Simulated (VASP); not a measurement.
# Y2CI2 (P-3m1) in VASP: single point with PBEsol

Aim: the single point of Y2CI2 with PBEsol.

All numbers are computed with VASP 6.6.1; they aren't measurements. Logs are shortened: lines on timing, memory, paths and dates and some standing lists are left out, and cuts for length are marked.

## 1. The cell of the first run

Symmetry: P-3m1, No. 164, trigonal system. Conventional cell: a = 3.816 Å, b = 3.816 Å, c = 10.557 Å, α = 90.00°, β = 90.00°, γ = 120.00°. Within 3.5 Å of Y (site symmetry 3m) lie 3 C at 2.56 Å and 3 I at 3.07 Å and 3 Y at 3.41 Å. Within 3.4 Å of C (site symmetry -3m) lie 6 Y at 2.56 Å. Within 4.1 Å of I (site symmetry 3m) lie 3 Y at 3.07 Å and 6 I at 3.82 Å and 3 C at 4.09 Å.

## 2. Single point, PBEsol

Contents of INCAR:

```
  ALGO = Normal
  EDIFF = 1E-7
  ENCUT = 520
  GGA = PS
  ISIF = 2
  ISMEAR = 0
  LASPH = T
  LCHARG = F
  LREAL = F
  LWAVE = F
  NBANDS = 28
  NELM = 60
  PREC = Accurate
  SIGMA = 0.02
```

Contents of KPOINTS:

```
k-points
0
Gamma
  12 12 4
```

Contents of POSCAR:

```
Y2CI2
1.0
    3.8155295756      0.0000000000      0.0000000000
   -1.9077647878      3.3043455413      0.0000000000
    0.0000000000      0.0000000000     10.5574271889
Y C I
2 1 2
Direct
    0.3333333333      0.6666666667      0.1234337188
    0.6666666667      0.3333333333      0.8765662812
    0.0000000000      0.0000000000      0.0000000000
    0.3333333333      0.6666666667      0.6737693947
    0.6666666667      0.3333333333      0.3262306053
```

Potentials or basis: VASP PAW PBE potentials, release 64 (Y_sv, C, I).

Started as:

```sh
cat potpaw_PBE.64/Y_sv/POTCAR potpaw_PBE.64/C/POTCAR potpaw_PBE.64/I/POTCAR > POTCAR
mpirun -np 1 vasp_std > vasp.out
```

OUTCAR:

```text
EDIFF = 1E-7
   ENCUT = 520
   GGA = PS
   ISIF = 2
   ISMEAR = 0
   LASPH = T
   LREAL = F
   NELM = 60
   PREC = Accurate

 ion  position               nearest neighbor table
   1  0.333  0.667  0.123-   3 2.56   3 2.56   3 2.56   5 3.07   5 3.07   5 3.07   2 3.41   2 3.41
                             2 3.41
   2  0.667  0.333  0.877-   3 2.56   3 2.56   3 2.56   4 3.07   4 3.07   4 3.07   1 3.41   1 3.41
                             1 3.41
   3  0.000  0.000  0.000-   1 2.56   2 2.56   1 2.56   2 2.56   2 2.56   1 2.56
   4  0.333  0.667  0.674-   2 3.07   2 3.07   2 3.07
   5  0.667  0.333  0.326-   1 3.07   1 3.07   1 3.07

  LATTYP: Found a hexagonal cell.
 ALAT       =     3.8155295756
 C/A-ratio  =     2.7669624831

  Lattice vectors:

 A1 = (   3.8155295756,   0.0000000000,   0.0000000000)
 A2 = (  -1.9077647878,   3.3043455413,   0.0000000000)
 A3 = (   0.0000000000,   0.0000000000,  10.5574271889)

Analysis of symmetry for initial positions (statically):
=====================================================================
 Subroutine PRICEL returns:
 Original cell was already a primitive cell.

 Routine SETGRP: Setting up the symmetry group for a
 hexagonal supercell.

 Subroutine GETGRP returns: Found 12 space group operations
 (whereof 12 operations were pure point group operations)
 out of a pool of 24 trial point group operations.

The static configuration has the point symmetry D_3d.

Analysis of symmetry for dynamics (positions and initial velocities):
=====================================================================
 Subroutine PRICEL returns:
 Original cell was already a primitive cell.

 Routine SETGRP: Setting up the symmetry group for a
 hexagonal supercell.

 Subroutine GETGRP returns: Found 12 space group operations
 (whereof 12 operations were pure point group operations)
 out of a pool of 24 trial point group operations.

The dynamic configuration has the point symmetry D_3d.

 Subroutine INISYM returns: Found 12 space group operations
 (whereof 12 operations are pure point group operations),
 and found     1 'primitive' translations

----------------------------------------------------------------------------------------

                                     Primitive cell

  volume of cell :     133.1062

  direct lattice vectors                    reciprocal lattice vectors
     3.815529576  0.000000000  0.000000000     0.262086817  0.151315894  0.000000000
    -1.907764788  3.304345541  0.000000000     0.000000000  0.302631788  0.000000000
     0.000000000  0.000000000 10.557427189     0.000000000  0.000000000  0.094720047

  length of vectors
     3.815529576  3.815529576 10.557427189     0.302631788  0.302631788  0.094720047

  position of ions in fractional coordinates (direct lattice)
     0.333333333  0.666666667  0.123433719
     0.666666667  0.333333333  0.876566281
     0.000000000  0.000000000  0.000000000
     0.333333333  0.666666667  0.673769395
     0.666666667  0.333333333  0.326230605

  ion indices of the primitive-cell ions
   primitive index   ion index
                 1           1
                 2           2
                 3           3
                 4           4
                 5           5

----------------------------------------------------------------------------------------

 KPOINTS: k-points

Automatic generation of k-mesh.
 Grid dimensions read from file:
 generate k-points for:   12   12    4

 Generating k-lattice:

  Cartesian coordinates                     Fractional coordinates (reciprocal lattice)
     0.021840568  0.012609658  0.000000000     0.083333333 -0.000000000  0.000000000
     0.000000000  0.025219316  0.000000000     0.000000000  0.083333333  0.000000000
     0.000000000  0.000000000  0.023680012     0.000000000  0.000000000  0.250000000

  Length of vectors
     0.025219316  0.025219316  0.023680012

  Shift w.r.t. Gamma in fractional coordinates (k-lattice)
     0.000000000  0.000000000  0.000000000

 Subroutine IBZKPT returns following result:
 ===========================================

 Found     69 irreducible k-points:

 Following reciprocal coordinates:
            Coordinates               Weight
  0.000000  0.000000  0.000000      1.000000
  0.083333 -0.000000  0.000000      6.000000
  0.166667 -0.000000  0.000000      6.000000
  0.250000 -0.000000  0.000000      6.000000
  0.333333 -0.000000  0.000000      6.000000
  0.416667 -0.000000  0.000000      6.000000
[... 16 lines left out ...]
  0.166667 -0.000000  0.250000      6.000000
  0.000000  0.166667  0.250000      6.000000
 [... further k-points ...]
   k-points           NKPTS =     69   k-points in BZ     NKDIM =     69   number of bands    NBANDS=     28
   number of dos      NEDOS =    301   number of ions     NIONS =      5
   total plane-waves  NPLWV =  62720
   dimension x,y,z NGX =    28 NGY =   28 NGZ =   80
   dimension x,y,z NGXF=    56 NGYF=   56 NGZF=  160
   ions per type =               2   1   2
   NGX,Y,Z   is equivalent  to a cutoff of  12.20, 12.20, 12.60 a.u.
   NGXF,Y,Z  is equivalent  to a cutoff of  24.40, 24.40, 25.19 a.u.
 SYSTEM =  unknown system
   PREC   = accura    normal or accurate (medium, high low for compatibility)
   ISTART =      0    job   : 0-new  1-cont  2-samecut
   ICHARG =      2    charge: 1-file 2-atom 10-const
   ISPIN  =      1    spin polarized calculation?
   LNONCOLLINEAR =      F non collinear calculations
   LSORBIT =      F    spin-orbit coupling
   LASPH  =      T    aspherical Exc in radial PAW
   ENCUT  =  520.0 eV  38.22 Ry    6.18 a.u.   7.09  7.09 19.63*2*pi/ulx,y,z
   NELM   =     60;   NELMIN=  2; NELMDL= -5     # of ELM steps
   EDIFF  = 0.1E-06   stopping-criterion for ELM
   LREAL  =      F    real-space projection
   EDIFFG = 0.1E-05   stopping-criterion for IOM
   NSW    =      0    number of steps for IOM
   IBRION =     -1    ionic relax: 0-MD 1-quasi-New 2-CG
   NFREE  =      0    steps in history (QN), initial steepest desc. (CG)
   ISIF   =      2    stress and relaxation
   ISYM   =      2    0-nonsym 1-usesym 2-fastsym
   POTIM  = 0.5000    time-step for ionic-motion
   TEBEG  =    0.0;   TEEND  =   0.0 temperature during run
   PSTRESS=    0.0 pullay stress
   NELECT =      40.0000    total number of electrons
   NUPDOWN=      -1.0000    fix difference up-down
   EMIN   =  10.00;   EMAX   =-10.00  energy-range for DOS
   EFERMI =   0.00;   METHOD = LEGACY
   ISMEAR =     0;   SIGMA  =   0.02  broadening in eV -4-tet -1-fermi 0-gaus
   EFERMI_NEDOS =   21; number of points for ismear=-14 and -15
   IALGO  =     38    algorithm
   IMIX   =      4    mixing-type and parameters
     AMIX     =   0.40;   BMIX     =  1.00
     AMIX_MAG =   1.60;   BMIX_MAG =  1.00
  volume/ion in A,a.u.               =      26.62       179.65
  Fermi-wavevector in a.u.,A,eV,Ry     =   1.096551  2.072180 16.359963  1.202423
  Thomas-Fermi vector in A             =   2.232895
   LORBIT       =      0    0 simple, 1 ext, 2 COOP (PROOUT), +10 PAW based schemes
   GGA     = PS    functional components
   LHFCALC =     F    Hartree Fock is set to
   AEXX    =    0.0000 exact exchange contribution
   IVDW    =     0    specifies the selected vdW correction
   LEPSILON=     F    determine dielectric tensor
   LRPA    =     F    only Hartree local field effects (RPA)
 non-spin polarized calculation
 Gauss-broadening in eV      SIGMA  =   0.02
  energy-cutoff  :      520.00
  volume of cell :      133.11
 maximum number of plane-waves:      3612
   NGX = 15   NGY = 15   NGZ = 39

 number of electron      40.0000001 magnetization

 Free energy of the ion-electron system (eV)
  ---------------------------------------------------
  ext. energy  EPLUGINS =         0.00000000
  ---------------------------------------------------
  free energy    TOTEN  =       -31.96300006 eV

  energy without entropy =      -31.96300006  energy(sigma->0) =      -31.96300006

 E-fermi :   4.2051     XC(G=0):  -9.6092

 val. band max:        4.0623379965   @ k =   0.0000   0.0000   0.0000
 cond. band min:       4.3710678402   @ k =   0.5000  -0.0000   0.0000
 fundamental gap:      0.3087298436
 Fermi energy:         4.2050520631

 k-point     1 :       0.0000    0.0000    0.0000
  band No.  band energies     occupation
      1     -37.5317      2.00000
      2     -37.4697      2.00000
      3     -17.8682      2.00000
      4     -17.4614      2.00000
      5     -17.4614      2.00000
      6     -17.4496      2.00000
[... 20 lines left out ...]
     27       8.2676      0.00000
     28       8.3774      0.00000

 k-point     2 :       0.0833   -0.0000    0.0000
  band No.  band energies     occupation
      1     -37.5292      2.00000
      2     -37.4692      2.00000
      3     -17.8602      2.00000
      4     -17.5095      2.00000
      5     -17.4695      2.00000
      6     -17.4246      2.00000
[... 20 lines left out ...]
     27       8.3920      0.00000
     28       8.4754      0.00000

 k-point     3 :       0.1667   -0.0000    0.0000
  band No.  band energies     occupation
      1     -37.5224      2.00000
      2     -37.4678      2.00000
      3     -17.8397      2.00000
      4     -17.5839      2.00000
      5     -17.4903      2.00000
      6     -17.4528      2.00000
[... 20 lines left out ...]
     27       8.8487      0.00000
     28       8.9742      0.00000

 k-point     4 :       0.2500   -0.0000    0.0000
  band No.  band energies     occupation
      1     -37.5126      2.00000
      2     -37.4665      2.00000
      3     -17.8172      2.00000
      4     -17.6690      2.00000
      5     -17.5167      2.00000
      6     -17.5062      2.00000
[... 20 lines left out ...]
     27       9.2444      0.00000
     28       9.3096      0.00000

 k-point     5 :       0.3333   -0.0000    0.0000
  band No.  band energies     occupation
      1     -37.5018      2.00000
      2     -37.4661      2.00000
      3     -17.8129      2.00000
      4     -17.7429      2.00000
      5     -17.5416      2.00000
      6     -17.5386      2.00000
[... 20 lines left out ...]
     27       9.3216      0.00000
     28       9.5218      0.00000

 k-point     6 :       0.4167   -0.0000    0.0000
  band No.  band energies     occupation
      1     -37.4926      2.00000
      2     -37.4672      2.00000
      3     -17.8386      2.00000
      4     -17.7798      2.00000
      5     -17.5592      2.00000
      6     -17.5389      2.00000
[... 463 lines left out ...]
      5     -17.4695      2.00000
      6     -17.4246      2.00000
[... 20 lines left out ...]
     27       8.2953      0.00000
     28       8.5134      0.00000

 k-point    22 :       0.0000    0.0833    0.2500
  band No.  band energies     occupation
      1     -37.5292      2.00000
      2     -37.4692      2.00000
      3     -17.8602      2.00000
      4     -17.5096      2.00000
      5     -17.4695      2.00000
      6     -17.4246      2.00000
[... 20 lines left out ...]
     27       8.3855      0.00000
     28       8.5182      0.00000

 k-point    23 :       0.1667   -0.0000    0.2500
  band No.  band energies     occupation
      1     -37.5224      2.00000
      2     -37.4678      2.00000
      3     -17.8396      2.00000
      4     -17.5839      2.00000
      5     -17.4903      2.00000
      6     -17.4528      2.00000
[... 20 lines left out ...]
     27       8.8537      0.00000
     28       8.8800      0.00000

 k-point    24 :       0.0000    0.1667    0.2500
  band No.  band energies     occupation
      1     -37.5224      2.00000
      2     -37.4678      2.00000
      3     -17.8396      2.00000
      4     -17.5839      2.00000
      5     -17.4903      2.00000
      6     -17.4528      2.00000
[... 20 lines left out ...]
     27       8.8521      0.00000
     28       9.1178      0.00000

 [... further k-points ...]
[... 5 lines left out ...]
  --------------------------------------------------------------------------------------
  -------------------------------------------------------------------------------------
  Total       -0.0188044     -0.0188044     -0.0187082     -0.0000000      0.0000000     -0.0000000
  in kB       -0.2263458     -0.2263458     -0.2251880     -0.0000000      0.0000000     -0.0000000
  external PRESSURE =      -0.2259599 kB  Pullay stress =       0.0000000 kB

 VOLUME and BASIS-vectors are now :
 -----------------------------------------------------------------------------
  energy-cutoff  :      520.00
  volume of cell :      133.11
      direct lattice vectors                 reciprocal lattice vectors
     3.815529576  0.000000000  0.000000000     0.262086817  0.151315894  0.000000000
    -1.907764788  3.304345541  0.000000000     0.000000000  0.302631788  0.000000000
     0.000000000  0.000000000 10.557427189     0.000000000  0.000000000  0.094720047

 POSITION                                       TOTAL-FORCE (eV/Angst)
 -----------------------------------------------------------------------------------
     -0.00000      2.20290      1.30314         0.000000     -0.000000     -0.005697
      1.90776      1.10145      9.25428        -0.000000      0.000000      0.005697
      0.00000      0.00000      0.00000        -0.000000     -0.000000      0.000000
     -0.00000      2.20290      7.11327         0.000000      0.000000     -0.003994
      1.90776      1.10145      3.44416         0.000000     -0.000000      0.003994
 -----------------------------------------------------------------------------------
    total drift:                                0.000000     -0.000000     -0.000000

  FREE ENERGIE OF THE ION-ELECTRON SYSTEM (eV)
  ---------------------------------------------------
  free  energy   TOTEN  =       -31.9630000616 eV

  energy  without entropy=      -31.9630000616  energy(sigma->0) =      -31.96300006
```

It took 3.8 min on 1 thread of Oxide Virtual Turin-like, shared host; peak memory 0.39 GiB.

What came out:

```yaml
Free_energy: -31.9630 eV
Pressure: 0.0 GPa
Largest_force: 0.006 eV/Å
Band_gap_on_the_k_mesh: 0.31 eV (least direct gap 0.75 eV)
```

Forces in eV/Å, atoms in the order of the input:
```
Y    0.000  0.000 -0.006
Y    0.000  0.000  0.006
C    0.000  0.000  0.000
I    0.000  0.000 -0.004
I    0.000  0.000  0.004
```

Caveat: the PAW data sets were made with another functional, which shifts forces and pressure a little; spin-orbit coupling is left out, which moves the levels of the heavy elements; this functional lacks dispersion, which binds the layers, so the pressure and a relaxed spacing across them are unreliable.
